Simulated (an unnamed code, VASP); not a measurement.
# Zr7Ti16N16O14 (amorphous ZrO2 against TiN(100), 7.6 A): VASP beside the unnamed code

Aim: how closely do two programs agree when they are given the same cell, functional and k mesh? Of the first pair: The structure shown is the start of the unnamed-code relaxation below; VASP solves that cell, so the two are compared at the walk's first step.

Method: plane waves, with VASP 6.6.1 beside it; PBE, in the unnamed code.

**1. The starting structure**

The cell holds 106 atoms: 32 Ti, 32 N, 14 Zr and 28 O. Its edges and angles: a = 8.500 Å, b = 8.500 Å, c = 16.275 Å, α = 90.0°, β = 90.0°, γ = 90.0°. It derives from TiN (4 planes of rocksalt TiN(100)). A slab of 4 planes of rocksalt TiN(100) (starting lattice constant a = 4.25 A), 8.50 x 8.50 A in plane. 42 atoms (14 Zr, 28 O) packed at random between the slab and its periodic image at 5.2 g/cm^3 (a layer of 7.6 A) and pushed apart as soft spheres. Langevin MD at fixed cell with the MACE-MP-0b2 small potential (Batatia et al., arXiv:2401.00096), steps of 2 fs: 0.84 ps at 3200 K with the crystal held, 3200 to 1100 K in 2.4 ps with the crystal held, 1100 to 300 K in 1.2 ps with its inner planes held; soft walls kept the melt out of the crystal while it was held. Then all atoms and the cell's height relaxed. The structure's axis is c.

**2. The unnamed code: relaxation, PBE**

The unnamed code runs on its default PAW (the set named soft_2) files.

The two programs are compared at the cell with which this relaxation starts, whose forces are those of its first step.

input.yaml reads:

```yaml
crystal:
  lattice:
    - [8.5, 0.0, 0.0]
    - [0.0, 8.5, 0.0]
    - [0.0, 0.0, 16.27531]
  atoms:
    - { symbol: Ti, position: [0.00191, 0.00298, 0.18244] }
    - { symbol: "N", position: [0.25057, 0.00304, 0.18001] }
    - { symbol: Ti, position: [0.00094, 0.2563, 0.05545] }
    - { symbol: "N", position: [0.25019, 0.25829, 0.04452] }
    - { symbol: Ti, position: [0.24788, 0.0073, 0.05291] }
    - { symbol: "N", position: [0.99621, 0.00722, 0.05367] }
    - { symbol: Ti, position: [0.25102, 0.25371, 0.17927] }
    - { symbol: "N", position: [0.0009, 0.25358, 0.1804] }
    - { symbol: Ti, position: [0.0141, 0.99637, 0.43623] }
    - { symbol: "N", position: [0.25788, 0.99732, 0.43933] }
    - { symbol: Ti, position: [0.00183, 0.2536, 0.31008] }
    - { symbol: "N", position: [0.25136, 0.25002, 0.31224] }
    - { symbol: Ti, position: [0.25388, 0.99997, 0.3105] }
    - { symbol: "N", position: [0.00316, 0.00018, 0.31165] }
    - { symbol: Ti, position: [0.24216, 0.24929, 0.44041] }
    - { symbol: "N", position: [0.00113, 0.25351, 0.43952] }
    - { symbol: Ti, position: [0.9999, 0.50345, 0.17962] }
    - { symbol: "N", position: [0.24985, 0.50321, 0.18057] }
    - { symbol: Ti, position: [0.99848, 0.75944, 0.05241] }
    - { symbol: "N", position: [0.25437, 0.75944, 0.04305] }
    - { symbol: Ti, position: [0.25197, 0.50888, 0.05289] }
    - { symbol: "N", position: [0.99719, 0.50521, 0.05291] }
    - { symbol: Ti, position: [0.24839, 0.75268, 0.18103] }
    - { symbol: "N", position: [0.00036, 0.75298, 0.18142] }
    - { symbol: Ti, position: [0.00743, 0.49576, 0.46517] }
    - { symbol: "N", position: [0.24601, 0.49685, 0.44031] }
    - { symbol: Ti, position: [0.00268, 0.74616, 0.31152] }
    - { symbol: "N", position: [0.2523, 0.74945, 0.3129] }
    - { symbol: Ti, position: [0.24754, 0.49956, 0.31084] }
    - { symbol: "N", position: [0.00142, 0.49991, 0.31277] }
    - { symbol: Ti, position: [0.24806, 0.74371, 0.44282] }
    - { symbol: "N", position: [0.00461, 0.74352, 0.44304] }
    - { symbol: Ti, position: [0.49964, 0.00526, 0.1835] }
    - { symbol: "N", position: [0.75071, 0.00217, 0.18483] }
    - { symbol: Ti, position: [0.50054, 0.25721, 0.05346] }
    - { symbol: "N", position: [0.75127, 0.2495, 0.04385] }
    - { symbol: Ti, position: [0.74848, 0.00165, 0.06401] }
    - { symbol: "N", position: [0.50057, 0.00228, 0.05242] }
    - { symbol: Ti, position: [0.75057, 0.25416, 0.18015] }
    - { symbol: "N", position: [0.50058, 0.25292, 0.18143] }
    - { symbol: Ti, position: [0.50196, 0.99096, 0.43925] }
    - { symbol: "N", position: [0.76024, 0.99562, 0.4456] }
    - { symbol: Ti, position: [0.50121, 0.2488, 0.31385] }
    - { symbol: "N", position: [0.75163, 0.24965, 0.31327] }
    - { symbol: Ti, position: [0.75286, 0.99951, 0.31464] }
    - { symbol: "N", position: [0.50359, 0.99932, 0.31381] }
    - { symbol: Ti, position: [0.76188, 0.25618, 0.44104] }
    - { symbol: "N", position: [0.49929, 0.2453, 0.44591] }
    - { symbol: Ti, position: [0.50049, 0.49974, 0.18369] }
    - { symbol: "N", position: [0.75028, 0.50186, 0.18047] }
    - { symbol: Ti, position: [0.49912, 0.75413, 0.06759] }
    - { symbol: "N", position: [0.7402, 0.75682, 0.04516] }
    - { symbol: Ti, position: [0.74705, 0.50486, 0.05171] }
    - { symbol: "N", position: [0.50032, 0.50788, 0.05408] }
    - { symbol: Ti, position: [0.75203, 0.74989, 0.18222] }
    - { symbol: "N", position: [0.50028, 0.75225, 0.1873] }
    - { symbol: Ti, position: [0.49693, 0.49883, 0.43761] }
    - { symbol: "N", position: [0.75486, 0.49678, 0.44377] }
    - { symbol: Ti, position: [0.50255, 0.74914, 0.31516] }
    - { symbol: "N", position: [0.7529, 0.74891, 0.31351] }
    - { symbol: Ti, position: [0.75471, 0.49904, 0.31245] }
    - { symbol: "N", position: [0.50099, 0.499, 0.31331] }
    - { symbol: Ti, position: [0.7613, 0.73897, 0.43906] }
    - { symbol: "N", position: [0.5067, 0.74331, 0.44869] }
    - { symbol: Zr, position: [0.22381, 0.96804, 0.62888] }
    - { symbol: Zr, position: [0.53192, 0.45841, 0.7946] }
    - { symbol: Zr, position: [0.75616, 0.23613, 0.90957] }
    - { symbol: Zr, position: [0.97971, 0.91542, 0.78892] }
    - { symbol: Zr, position: [0.71107, 0.76861, 0.90811] }
    - { symbol: Zr, position: [0.49416, 0.25167, 0.57932] }
    - { symbol: Zr, position: [0.00522, 0.54148, 0.87081] }
    - { symbol: Zr, position: [0.54832, 0.02068, 0.75903] }
    - { symbol: Zr, position: [0.50585, 0.71991, 0.59783] }
    - { symbol: Zr, position: [0.87954, 0.61704, 0.66902] }
    - { symbol: Zr, position: [0.26037, 0.25859, 0.9096] }
    - { symbol: Zr, position: [0.79194, 0.99925, 0.58285] }
    - { symbol: Zr, position: [0.31168, 0.7802, 0.908] }
    - { symbol: Zr, position: [0.15465, 0.32624, 0.68283] }
    - { symbol: O, position: [0.65486, 0.25075, 0.78799] }
    - { symbol: O, position: [0.77096, 0.4975, 0.91783] }
    - { symbol: O, position: [0.83844, 0.70482, 0.79732] }
    - { symbol: O, position: [0.81532, 0.00474, 0.87745] }
    - { symbol: O, position: [0.753, 0.74603, 0.57133] }
    - { symbol: O, position: [0.51622, 0.91974, 0.86971] }
    - { symbol: O, position: [0.02857, 0.80619, 0.67508] }
    - { symbol: O, position: [0.41705, 0.84662, 0.69879] }
    - { symbol: O, position: [0.24169, 0.22389, 0.56804] }
    - { symbol: O, position: [0.75794, 0.96478, 0.70937] }
    - { symbol: O, position: [0.52776, 0.98831, 0.56457] }
    - { symbol: O, position: [0.47093, 0.48899, 0.56149] }
    - { symbol: O, position: [0.22576, 0.52127, 0.92943] }
    - { symbol: O, position: [0.30058, 0.3864, 0.78441] }
    - { symbol: O, position: [0.01761, 0.47573, 0.59089] }
    - { symbol: O, position: [0.2328, 0.01888, 0.92371] }
    - { symbol: O, position: [0.62778, 0.56965, 0.69514] }
    - { symbol: O, position: [0.96566, 0.75189, 0.9357] }
    - { symbol: O, position: [0.27159, 0.76705, 0.56275] }
    - { symbol: O, position: [0.50712, 0.63165, 0.87746] }
    - { symbol: O, position: [0.15588, 0.75203, 0.81697] }
    - { symbol: O, position: [0.73806, 0.235, 0.56842] }
    - { symbol: O, position: [0.02127, 0.01165, 0.55678] }
    - { symbol: O, position: [0.39166, 0.15222, 0.68953] }
    - { symbol: O, position: [0.00482, 0.29084, 0.91152] }
    - { symbol: O, position: [0.08273, 0.10845, 0.72372] }
    - { symbol: O, position: [0.98833, 0.45166, 0.74979] }
    - { symbol: O, position: [0.50348, 0.28037, 0.92573] }
kpoints:
  mp_grid: { grid: [2, 2, 1] }
hamiltonian:
  xc: pbe
scf:
  occupations: { method: fermi_dirac, width: 0.1 }
output:
  forces: true
relax:
  f_tol: 0.08
  max_steps: 90
  cell: { fix: [a, b, alpha, beta, gamma] }
```

On the command line:

```sh
> dft run input.yaml --threads 4 --pin off --max-ram 8192MiB --backend cpu --events-out ev --progress --plain --runs-dir out
```

Numbers of over 12 decimals in the logs are rounded to 6 here.

What it wrote:

```text
Engine: dft, aarch64-unknown-linux-gnu
Pseudopotentials: kind: paw
Pseudopotential: Ti, paw, valence charge 12, recommended cutoff 420 eV (normal), Ti.paw
Pseudopotential: N, paw, valence charge 5, recommended cutoff 420 eV (normal), N.paw
Pseudopotential: Zr, paw, valence charge 12, recommended cutoff 420 eV (normal), Zr.paw
Pseudopotential: O, paw, valence charge 6, recommended cutoff 420 eV (normal), O.paw
Functional definition: PBE
  parameter kappa = 0.804
  parameter beta = 0.066725
  exchange = pbe_x(kappa = kappa, mu = beta*pi^2/3)
  correlation = pbe_c(beta = beta)
Crystal: 106 atoms, lattice volume = 1175.891 Å³
Basis set: ecut = 420 eV, 22935 PW (Γ), exchange–correlation on 120×120×240 points (8 copies of the dense FFT grid, shifted against one another)
Bands: 546, of which v1, the nominal top of the filled ones, is band 440 counted from 1 (439 counted from 0)
Symmetry: 1 space group operations
Space group: P1 (ITA 1), of the structure as read, at distance tolerance 1.1e-4 Å
k-points: 4
Non-local potential: Ti, projectors of the file, l = 0: 3, l = 1: 2, l = 2: 3, l = 3: 1
Non-local potential: N, projectors of the file, l = 0: 2, l = 1: 2, l = 2: 1
Non-local potential: Zr, projectors of the file, l = 0: 3, l = 1: 2, l = 2: 2, l = 3: 2
Non-local potential: O, projectors of the file, l = 0: 2, l = 1: 2, l = 2: 1
PAW form: soft (Blöchl's): semilocal exchange-correlation on the pseudo side does not see the compensation charge
PAW one-centre angular grid: Ti, 590 points (default); XC on 64 Gauss nodes
PAW one-centre angular grid: N, 110 points (default); XC on 64 Gauss nodes
PAW one-centre angular grid: Zr, 590 points (default); XC on 64 Gauss nodes
PAW one-centre angular grid: O, 110 points (default); XC on 64 Gauss nodes
Initial density: superposition of atomic densities (neutral atoms: chi_scale 0, normalization atom), corrected by the library's trained network
Initial wavefunctions: pseudopotential atomic-orbital guess
Functional: x = pbe(κ = 0.804, μ = 0.219515), c = pbe(β = 0.066725)
SCF iter   1: F=—  HF=-166908.026494 eV  |F-HF|=—  |Δ(HF+E_count)|=         —  Δρ=7.44e-3  dr2=2.40e0  ethr=1.77e-3  ⟨swp⟩=4.2  Hψ=8159  notcnv=0
preconditioner: auto → LDOS  [metal: Δε(μ)=0.016 eV  Ē_g=9.169 eV  σ=0.100 eV  W_gap=0.04  n_scr=352 (ndim 8)  ℏωp=24.5 eV  f_vac=0.034  D(μ)=34.65/eV (n_scr^D=238)  β→1.0]
SCF iter   2: F=—  HF=-166907.910348 eV  |F-HF|=—  |Δ(HF+E_count)|=   1.16e-1  Δρ=4.23e-3  dr2=3.36e-1  ethr=2.73e-4  ⟨swp⟩=2.0  Hψ=3675  notcnv=0
SCF iter   3: F=—  HF=-166907.875480 eV  |F-HF|=—  |Δ(HF+E_count)|=   3.49e-2  Δρ=2.59e-3  dr2=7.91e-2  ethr=3.82e-5  ⟨swp⟩=2.0  Hψ=3462  notcnv=0
SCF iter   4: F=—  HF=-166907.859846 eV  |F-HF|=—  |Δ(HF+E_count)|=   1.56e-2  Δρ=4.62e-4  dr2=4.50e-3  ethr=8.99e-6  ⟨swp⟩=2.0  Hψ=3143  notcnv=0
SCF iter   5: F=—  HF=-166907.859663 eV  |F-HF|=—  |Δ(HF+E_count)|=   1.83e-4  Δρ=2.66e-4  dr2=1.40e-3  ethr=5.12e-7  ⟨swp⟩=2.0  Hψ=3248  notcnv=0
SCF iter   6: F=—  HF=-166907.859608 eV  |F-HF|=—  |Δ(HF+E_count)|=   5.50e-5  Δρ=1.45e-4  dr2=4.38e-4  ethr=1.59e-7  ⟨swp⟩=2.0  Hψ=3218  notcnv=0
SCF iter   7: F=—  HF=-166907.859549 eV  |F-HF|=—  |Δ(HF+E_count)|=   5.91e-5  Δρ=6.98e-5  dr2=1.03e-4  ethr=4.98e-8  ⟨swp⟩=2.0  Hψ=3247  notcnv=0
SCF iter   8: F=—  HF=-166907.859572 eV  |F-HF|=—  |Δ(HF+E_count)|=   2.31e-5  Δρ=3.51e-5  dr2=2.14e-5  ethr=1.17e-8  ⟨swp⟩=2.0  Hψ=3334  notcnv=0
SCF iter   9: F=—  HF=-166907.857214 eV  |F-HF|=—  |Δ(HF+E_count)|=   2.36e-3  Δρ=1.87e-5  dr2=4.30e-6  ethr=2.43e-9  ⟨swp⟩=2.0  Hψ=4036  notcnv=0
SCF iter  10: F=—  HF=-166907.857215 eV  |F-HF|=—  |Δ(HF+E_count)|=   4.93e-7  Δρ=8.49e-6  dr2=8.90e-7  ethr=4.88e-10  ⟨swp⟩=2.0  Hψ=3155  notcnv=0
SCF iter  11: F=—  HF=-166907.857215 eV  |F-HF|=—  |Δ(HF+E_count)|=   2.06e-7  Δρ=5.76e-6  dr2=4.38e-7  ethr=1.01e-10  ⟨swp⟩=2.0  Hψ=3307  notcnv=0
SCF iter  12: F=-166907.857215 eV  HF=-166907.857215 eV  |F-HF|=4.51e-8  |Δ(HF+E_count)|=   4.24e-8  Δρ=2.14e-6  dr2=7.74e-8  ethr=1.14e-11  ⟨swp⟩=2.2  Hψ=7007  notcnv=0
SCF 1 converged in 12 iterations: F = -166907.857215 eV  dr2 = 7.74e-8
  greatest PAW one-centre occupation: 0.999 electrons in one spin orbital (limit 2), on the Ti atom at site 30 (counted from 0), in its partial waves of l = 0
relax step   1: F+E_penalty+E_count = -166907.85721464 eV  Δ(F+E_penalty+E_count) = +0.000e0 eV  max|allowed force component| = 1.211e0 eV/Å  Δτ_max = 0.0000 Å  P = -2.324 GPa  Ω = 1175.891 Å³  fix = [a, b, alpha, beta, gamma]  reactions: a -3.241, b -4.145 GPa; alpha -2.279, beta +0.971, gamma +0.233 GPa/rad  (12 SCF iters, dr2 threshold 1.00e-7 eV, accepted)
Crystal: 106 atoms, lattice volume = 1173.973 Å³
Basis set: ecut = 420 eV, 22919 PW (Γ), exchange–correlation on 120×120×240 points (8 copies of the dense FFT grid, shifted against one another)
Initial density: handed on by an earlier stage of this run
[...]
atoms:
    - { symbol: Ti, position: [0.00114799, 0.00331278, 0.184155] }
    - { symbol: N, position: [0.250030, 0.00251391, 0.179540] }
    - { symbol: Ti, position: [0.0024741, 0.254620, 0.055621] }
    - { symbol: N, position: [0.250740, 0.251639, 0.044957] }
    - { symbol: Ti, position: [0.247005, -0.000235199, 0.057067] }
    - { symbol: N, position: [0.998150, 0.00556619, 0.055306] }
    - { symbol: Ti, position: [0.250961, 0.253681, 0.178630] }
    - { symbol: N, position: [-8.572991480680338e-5, 0.253529, 0.179943] }
    - { symbol: Ti, position: [0.011051, 0.997552, 0.434194] }
    - { symbol: N, position: [0.253658, 1.000477, 0.435876] }
    - { symbol: Ti, position: [-0.00184149, 0.250480, 0.307873] }
    - { symbol: N, position: [0.249845, 0.251022, 0.310390] }
    - { symbol: Ti, position: [0.251172, 0.999640, 0.307218] }
    - { symbol: N, position: [0.00133675, 0.000826575, 0.310461] }
    - { symbol: Ti, position: [0.238091, 0.251172, 0.434086] }
    - { symbol: N, position: [0.000109986, 0.251406, 0.437397] }
    - { symbol: Ti, position: [1.001343, 0.503534, 0.182963] }
    - { symbol: N, position: [0.250026, 0.502848, 0.179862] }
    - { symbol: Ti, position: [0.996318, 0.758485, 0.052388] }
    - { symbol: N, position: [0.255527, 0.757966, 0.041208] }
    - { symbol: Ti, position: [0.252889, 0.510199, 0.053377] }
    - { symbol: N, position: [0.999427, 0.505534, 0.056064] }
    - { symbol: Ti, position: [0.249272, 0.751938, 0.181845] }
    - { symbol: N, position: [0.000439135, 0.752968, 0.179347] }
    - { symbol: Ti, position: [0.0051207, 0.500078, 0.433919] }
    - { symbol: N, position: [0.247119, 0.497918, 0.437020] }
    - { symbol: Ti, position: [0.000930103, 0.751236, 0.307573] }
    - { symbol: N, position: [0.250440, 0.749996, 0.312317] }
    - { symbol: Ti, position: [0.251346, 0.501708, 0.307598] }
    - { symbol: N, position: [0.00063605, 0.500742, 0.311652] }
    - { symbol: Ti, position: [0.244062, 0.745765, 0.441451] }
    - { symbol: N, position: [0.00206742, 0.747230, 0.438218] }
    - { symbol: Ti, position: [0.498959, 0.0057255, 0.185364] }
    - { symbol: N, position: [0.749926, 0.00278756, 0.183262] }
    - { symbol: Ti, position: [0.499331, 0.252327, 0.052471] }
    - { symbol: N, position: [0.751053, 0.249810, 0.048973] }
    - { symbol: Ti, position: [0.749655, 0.00140046, 0.063536] }
    - { symbol: N, position: [0.500026, 0.00269155, 0.054774] }
    - { symbol: Ti, position: [0.748955, 0.254271, 0.179614] }
    - { symbol: N, position: [0.500283, 0.252297, 0.181225] }
    - { symbol: Ti, position: [0.492811, 0.991452, 0.437734] }
    - { symbol: N, position: [0.755975, 0.998574, 0.441180] }
    - { symbol: Ti, position: [0.501937, 0.250913, 0.313308] }
    - { symbol: N, position: [0.750505, 0.251159, 0.312010] }
    - { symbol: Ti, position: [0.751675, 1.000867, 0.311575] }
    - { symbol: N, position: [0.501182, 1.000319, 0.313049] }
    - { symbol: Ti, position: [0.761887, 0.261619, 0.440178] }
    - { symbol: N, position: [0.496330, 0.248617, 0.442919] }
    - { symbol: Ti, position: [0.499366, 0.498013, 0.185202] }
    - { symbol: N, position: [0.750603, 0.502062, 0.180717] }
    - { symbol: Ti, position: [0.500631, 0.752414, 0.066393] }
    - { symbol: N, position: [0.741981, 0.757071, 0.045836] }
    - { symbol: Ti, position: [0.748158, 0.504454, 0.053727] }
    - { symbol: N, position: [0.500599, 0.502974, 0.056574] }
    - { symbol: Ti, position: [0.751461, 0.750068, 0.182573] }
    - { symbol: N, position: [0.500315, 0.751941, 0.184691] }
    - { symbol: Ti, position: [0.491068, 0.503753, 0.437625] }
    - { symbol: N, position: [0.752159, 0.499062, 0.439556] }
    - { symbol: Ti, position: [0.501717, 0.748798, 0.311091] }
    - { symbol: N, position: [0.751740, 0.749540, 0.312887] }
    - { symbol: Ti, position: [0.748515, 0.500062, 0.309514] }
    - { symbol: N, position: [0.499837, 0.499805, 0.312453] }
    - { symbol: Ti, position: [0.761513, 0.737195, 0.438514] }
    - { symbol: N, position: [0.503767, 0.748009, 0.444954] }
    - { symbol: Zr, position: [0.201092, 0.956236, 0.631242] }
    - { symbol: Zr, position: [0.523359, 0.434127, 0.781423] }
    - { symbol: Zr, position: [0.761431, 0.242335, 0.915342] }
    - { symbol: Zr, position: [1.004633, 0.907403, 0.808821] }
    - { symbol: Zr, position: [0.711104, 0.753706, 0.907834] }
    - { symbol: Zr, position: [0.490857, 0.258367, 0.576443] }
    - { symbol: Zr, position: [0.011778, 0.539017, 0.875312] }
    - { symbol: Zr, position: [0.576933, 0.037421, 0.764872] }
    - { symbol: Zr, position: [0.502019, 0.729654, 0.601787] }
    - { symbol: Zr, position: [0.876962, 0.624331, 0.675685] }
    - { symbol: Zr, position: [0.257404, 0.247034, 0.912894] }
    - { symbol: Zr, position: [0.779663, 1.003727, 0.577220] }
    - { symbol: Zr, position: [0.327204, 0.766688, 0.902524] }
    - { symbol: Zr, position: [0.126780, 0.323758, 0.691995] }
    - { symbol: O, position: [0.689484, 0.267951, 0.797916] }
    - { symbol: O, position: [0.777309, 0.501669, 0.923966] }
    - { symbol: O, position: [0.842854, 0.715651, 0.798862] }
    - { symbol: O, position: [0.807410, 0.00680805, 0.875433] }
    - { symbol: O, position: [0.747317, 0.748007, 0.573361] }
    - { symbol: O, position: [0.520688, 0.903980, 0.865858] }
    - { symbol: O, position: [0.032920, 0.808722, 0.686502] }
    - { symbol: O, position: [0.414072, 0.883427, 0.696880] }
    - { symbol: O, position: [0.244706, 0.205835, 0.592013] }
    - { symbol: O, position: [0.756464, 0.975492, 0.701587] }
    - { symbol: O, position: [0.521997, 0.993295, 0.561925] }
    - { symbol: O, position: [0.472045, 0.496374, 0.564141] }
    - { symbol: O, position: [0.232449, 0.510008, 0.930865] }
    - { symbol: O, position: [0.280884, 0.375880, 0.785651] }
    - { symbol: O, position: [0.015579, 0.477543, 0.612635] }
    - { symbol: O, position: [0.215040, 0.00405368, 0.898940] }
    - { symbol: O, position: [0.620220, 0.577259, 0.695963] }
    - { symbol: O, position: [0.969517, 0.758944, 0.930935] }
    - { symbol: O, position: [0.271506, 0.766396, 0.564285] }
    - { symbol: O, position: [0.509688, 0.614175, 0.861612] }
    - { symbol: O, position: [0.165106, 0.720745, 0.818420] }
    - { symbol: O, position: [0.734233, 0.238049, 0.566452] }
    - { symbol: O, position: [0.010609, 0.000685055, 0.557135] }
    - { symbol: O, position: [0.480366, 0.221188, 0.699838] }
    - { symbol: O, position: [0.00666105, 0.286670, 0.916692] }
    - { symbol: O, position: [0.093987, 0.096743, 0.732512] }
    - { symbol: O, position: [0.965054, 0.448713, 0.762015] }
    - { symbol: O, position: [0.499567, 0.260093, 0.920206] }
```

The job ended after 39 min (4 threads of Arm Neoverse V2, shared host; peak memory 4.3 GiB).

The column dr2 measures how far the density is from self-consistency, as an energy; F and HF (Harris–Foulkes) agree once it is small.

(Part 1 of 2 ends here.)

[Lines on the potential files, build, host, timing and source positions are cut from VASP's logs without a mark.]

[Logs are printed without paths, hosts, clocks, repeated set-up lines and the standing remarks that a program may print on its own settings, such as how far it seeks lower states.]

[Hosts, paths, dates, database ids (printed as entryN), source tags and the programs' standing remarks are cut or masked in the printed files.]

[VASP runs that did not converge can be left out without a line of their own.]
